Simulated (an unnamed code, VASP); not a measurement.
# NbRu3C: VASP beside the unnamed code, part 2 of 3

Aim: how closely do two programs agree when they are given the same cell, functional and k mesh? The cell is taken from a series of runs on this material, whose earlier steps may have relaxed, scaled, displaced or heated it; both programs get it as it stands.

VASP 6.6.1 and the unnamed code.

So far: The starting structure; VASP: zone-centre phonons, PBEsol.

## (2) VASP: zone-centre phonons, PBEsol (continued)

Level of this step: PBEsol; plane waves and PAW (Nb_sv, Ru_pv, C) (VASP).

OUTCAR, selected parts (step 2):

```text
ion  position               nearest neighbor table
   1  0.000  0.000  0.000-   2 2.83   3 2.83   4 2.83   2 2.83   3 2.83   2 2.83   4 2.83   2 2.83
                             3 2.83   4 2.83   3 2.83   4 2.83
   2  0.000  0.500  0.500-   5 2.00   5 2.00   4 2.83   1 2.83   1 2.83   4 2.83   1 2.83   3 2.83
                             1 2.83   3 2.83   4 2.83   3 2.83   4 2.83   3 2.83
   3  0.500  0.000  0.500-   5 2.00   5 2.00   4 2.83   1 2.83   1 2.83   4 2.83   2 2.83   4 2.83
                             2 2.83   4 2.83   1 2.83   2 2.83   1 2.83   2 2.83
   4  0.500  0.500  0.000-   5 2.00   5 2.00   3 2.83   1 2.83   2 2.83   3 2.83   2 2.83   1 2.83
                             3 2.83   3 2.83   1 2.83   2 2.83   2 2.83   1 2.83
   5  0.500  0.500  0.500-   2 2.00   3 2.00   4 2.00   4 2.00   3 2.00   2 2.00

  LATTYP: Found a simple cubic cell.
 ALAT       =     4.0090600133

 Subroutine GETGRP returns: Found 48 space group operations
 (whereof 48 operations were pure point group operations)

The static configuration has the point symmetry O_h .

 Found     84 irreducible k-points:

   k-points           NKPTS =     84   k-points in BZ     NKDIM =     84   number of bands    NBANDS=     36

   dimension x,y,z NGX =    32 NGY =   32 NGZ =   32
   dimension x,y,z NGXF=    64 NGYF=   64 NGZF=   64

   ENCUT  =  600.0 eV  44.10 Ry    6.64 a.u.   8.01  8.01  8.01*2*pi/ulx,y,z

   NELECT =      59.0000    total number of electrons

 k-points in reciprocal lattice and weights: Automatic mesh
   0.00000000  0.00000000  0.00000000       0.001
   0.08333333  0.00000000  0.00000000       0.003
   0.16666667  0.00000000  0.00000000       0.003
   0.25000000  0.00000000  0.00000000       0.003
   0.33333333  0.00000000  0.00000000       0.003
   0.41666667  0.00000000  0.00000000       0.003
   0.50000000  0.00000000  0.00000000       0.002
   0.08333333  0.08333333  0.00000000       0.007
   0.16666667  0.08333333  0.00000000       0.014
[...]
0.33333333  0.33333333  0.25000000       0.014
[...]
POSITION                                       TOTAL-FORCE (eV/Angst)
 -----------------------------------------------------------------------------------
      0.00000      0.00000      0.00000         0.000000      0.000000      0.000000
      0.00000      2.00453      2.00453         0.000000      0.000000      0.000000
      2.00453      0.00000      2.00453         0.000000      0.000000      0.000000
      2.00453      2.00453      0.00000         0.000000      0.000000      0.000000
      2.00453      2.00453      2.00453         0.000000      0.000000      0.000000
 -----------------------------------------------------------------------------------
    total drift:                                0.000000     -0.000000     -0.000000

 Eigenvectors and eigenvalues of the dynamical matrix
 ----------------------------------------------------

   1 f  =   17.240901 THz   108.327774 2PiTHz  575.094547 cm-1    71.302604 meV
             X         Y         Z           dx          dy          dz
      0.000000  0.000000  0.000000    -0.009840    0.000219   -0.000000
      0.000000  2.004530  2.004530    -0.363118   -0.000578   -0.000000
      2.004530  0.000000  2.004530     0.025957    0.008080   -0.000000
      2.004530  2.004530  0.000000     0.025957   -0.000578   -0.000000
      2.004530  2.004530  2.004530     0.930702   -0.020710    0.000000

   2 f  =   17.240901 THz   108.327774 2PiTHz  575.094547 cm-1    71.302604 meV
             X         Y         Z           dx          dy          dz
      0.000000  0.000000  0.000000    -0.000219   -0.009840    0.000000
      0.000000  2.004530  2.004530    -0.008080    0.025957   -0.000000
      2.004530  0.000000  2.004530     0.000578   -0.363118    0.000000
      2.004530  2.004530  0.000000     0.000578    0.025957   -0.000000
      2.004530  2.004530  2.004530     0.020710    0.930702    0.000000

   3 f  =   17.240901 THz   108.327774 2PiTHz  575.094547 cm-1    71.302604 meV
             X         Y         Z           dx          dy          dz
      0.000000  0.000000  0.000000     0.000000    0.000000   -0.009843
      0.000000  2.004530  2.004530     0.000000   -0.000000    0.025963
      2.004530  0.000000  2.004530    -0.000000    0.000000    0.025963
      2.004530  2.004530  0.000000    -0.000000   -0.000000   -0.363207
      2.004530  2.004530  2.004530    -0.000000   -0.000000    0.930933

   4 f  =    4.228198 THz    26.566552 2PiTHz  141.037505 cm-1    17.486414 meV
             X         Y         Z           dx          dy          dz
      0.000000  0.000000  0.000000     0.618684    0.423670    0.079222
      0.000000  2.004530  2.004530    -0.504253   -0.008182   -0.001530
      2.004530  0.000000  2.004530    -0.011948   -0.345308   -0.001530
      2.004530  2.004530  0.000000    -0.011948   -0.008182   -0.064570
      2.004530  2.004530  2.004530    -0.189529   -0.129788   -0.024269

   5 f  =    4.228198 THz    26.566552 2PiTHz  141.037505 cm-1    17.486414 meV
             X         Y         Z           dx          dy          dz
      0.000000  0.000000  0.000000     0.426028   -0.622128    0.000000
      0.000000  2.004530  2.004530    -0.347230    0.012015   -0.000000
      2.004530  0.000000  2.004530    -0.008228    0.507060   -0.000000
      2.004530  2.004530  0.000000    -0.008228    0.012015   -0.000000
      2.004530  2.004530  2.004530    -0.130510    0.190584   -0.000000

   6 f  =    4.228198 THz    26.566552 2PiTHz  141.037505 cm-1    17.486414 meV
             X         Y         Z           dx          dy          dz
      0.000000  0.000000  0.000000    -0.065365   -0.044761    0.749844
      0.000000  2.004530  2.004530     0.053275    0.000864   -0.014481
      2.004530  0.000000  2.004530     0.001262    0.036482   -0.014481
      2.004530  2.004530  0.000000     0.001262    0.000864   -0.611154
      2.004530  2.004530  2.004530     0.020024    0.013712   -0.229709

   7 f  =    2.899631 THz    18.218917 2PiTHz   96.721267 cm-1    11.991903 meV
             X         Y         Z           dx          dy          dz
      0.000000  0.000000  0.000000     0.122359   -0.433266   -0.035113
      0.000000  2.004530  2.004530     0.133632    0.480757    0.038961
      2.004530  0.000000  2.004530    -0.135771   -0.473181    0.038961
      2.004530  2.004530  0.000000    -0.135771    0.480757   -0.038347
      2.004530  2.004530  2.004530     0.061004   -0.216010   -0.017506

   8 f  =    2.899631 THz    18.218917 2PiTHz   96.721267 cm-1    11.991903 meV
             X         Y         Z           dx          dy          dz
      0.000000  0.000000  0.000000    -0.434548   -0.122842    0.001494
      0.000000  2.004530  2.004530    -0.474581    0.136307   -0.001657
      2.004530  0.000000  2.004530     0.482179   -0.134159   -0.001657
      2.004530  2.004530  0.000000     0.482179    0.136307    0.001631
      2.004530  2.004530  2.004530    -0.216649   -0.061245    0.000745

   9 f  =    2.899631 THz    18.218917 2PiTHz   96.721267 cm-1    11.991903 meV
             X         Y         Z           dx          dy          dz
      0.000000  0.000000  0.000000     0.010985   -0.033384    0.450210
      0.000000  2.004530  2.004530     0.011997    0.037043   -0.499558
      2.004530  0.000000  2.004530    -0.012189   -0.036459   -0.499558
      2.004530  2.004530  0.000000    -0.012189    0.037043    0.491686
      2.004530  2.004530  2.004530     0.005477   -0.016644    0.224458

  10 f  =    2.140919 THz    13.451794 2PiTHz   71.413387 cm-1     8.854128 meV
             X         Y         Z           dx          dy          dz
      0.000000  0.000000  0.000000    -0.000000   -0.000000    0.000000
      0.000000  2.004530  2.004530     0.000000    0.700364    0.065737
      2.004530  0.000000  2.004530     0.071900   -0.000000   -0.065737
      2.004530  2.004530  0.000000    -0.071900   -0.700364    0.000000
      2.004530  2.004530  2.004530     0.000000   -0.000000    0.000000

  11 f  =    2.140919 THz    13.451794 2PiTHz   71.413387 cm-1     8.854128 meV
             X         Y         Z           dx          dy          dz
      0.000000  0.000000  0.000000     0.000000   -0.000000    0.000000
      0.000000  2.004530  2.004530     0.000000   -0.088971    0.218991
      2.004530  0.000000  2.004530     0.666429   -0.000000   -0.218991
      2.004530  2.004530  0.000000    -0.666429    0.088971    0.000000
      2.004530  2.004530  2.004530     0.000000   -0.000000   -0.000000

  12 f  =    2.140919 THz    13.451794 2PiTHz   71.413387 cm-1     8.854128 meV
             X         Y         Z           dx          dy          dz
      0.000000  0.000000  0.000000     0.000000    0.000000   -0.000000
      0.000000  2.004530  2.004530     0.000000    0.039688   -0.669120
      2.004530  0.000000  2.004530     0.225174    0.000000    0.669120
      2.004530  2.004530  0.000000    -0.225174   -0.039688    0.000000
      2.004530  2.004530  2.004530     0.000000    0.000000    0.000000

  13 f/i=    0.002992 THz     0.018802 2PiTHz    0.099815 cm-1     0.012375 meV
             X         Y         Z           dx          dy          dz
      0.000000  0.000000  0.000000     0.000972   -0.000681   -0.476902
      0.000000  2.004530  2.004530     0.001013   -0.000711   -0.498029
      2.004530  0.000000  2.004530     0.001015   -0.000710   -0.498029
      2.004530  2.004530  0.000000     0.001015   -0.000711   -0.497164
      2.004530  2.004530  2.004530     0.000349   -0.000244   -0.171234

  14 f/i=    0.002992 THz     0.018802 2PiTHz    0.099815 cm-1     0.012375 meV
             X         Y         Z           dx          dy          dz
      0.000000  0.000000  0.000000    -0.141828    0.455325   -0.000939
      0.000000  2.004530  2.004530    -0.147853    0.475496   -0.000981
      2.004530  0.000000  2.004530    -0.148111    0.474670   -0.000981
      2.004530  2.004530  0.000000    -0.148111    0.475496   -0.000979
      2.004530  2.004530  2.004530    -0.050924    0.163486   -0.000337

  15 f/i=    0.002992 THz     0.018802 2PiTHz    0.099815 cm-1     0.012375 meV
             X         Y         Z           dx          dy          dz
      0.000000  0.000000  0.000000     0.455325    0.141829    0.000726
      0.000000  2.004530  2.004530     0.474670    0.148112    0.000758
      2.004530  0.000000  2.004530     0.475496    0.147855    0.000758
      2.004530  2.004530  0.000000     0.475496    0.148112    0.000757
      2.004530  2.004530  2.004530     0.163486    0.050924    0.000261

 ELASTIC MODULI CONTR FROM IONIC RELAXATION (kBar)
 Direction    XX          YY          ZZ          XY          YZ          ZX
 --------------------------------------------------------------------------------
 XX           0.0000      0.0000      0.0000      0.0000      0.0000      0.0000
 YY           0.0000      0.0000      0.0000      0.0000      0.0000      0.0000
 ZZ           0.0000      0.0000      0.0000      0.0000      0.0000      0.0000
 XY           0.0000      0.0000      0.0000      0.0000      0.0000      0.0000
 YZ           0.0000      0.0000      0.0000      0.0000      0.0000      0.0000
 ZX           0.0000      0.0000      0.0000      0.0000      0.0000      0.0000
 --------------------------------------------------------------------------------
```

(Continued in part 3 of 3.)

[Lines on the potential files, build, host, timing and source positions are cut from VASP's logs without a mark.]

[Logs are printed without paths, hosts, clocks, repeated set-up lines and the standing remarks that a program may print on its own settings, such as how far it seeks lower states.]

[Hosts, paths, dates, database ids (printed as entryN), source tags and the programs' standing remarks are cut or masked in the printed files.]

[VASP runs that did not converge can be left out without a line of their own.]
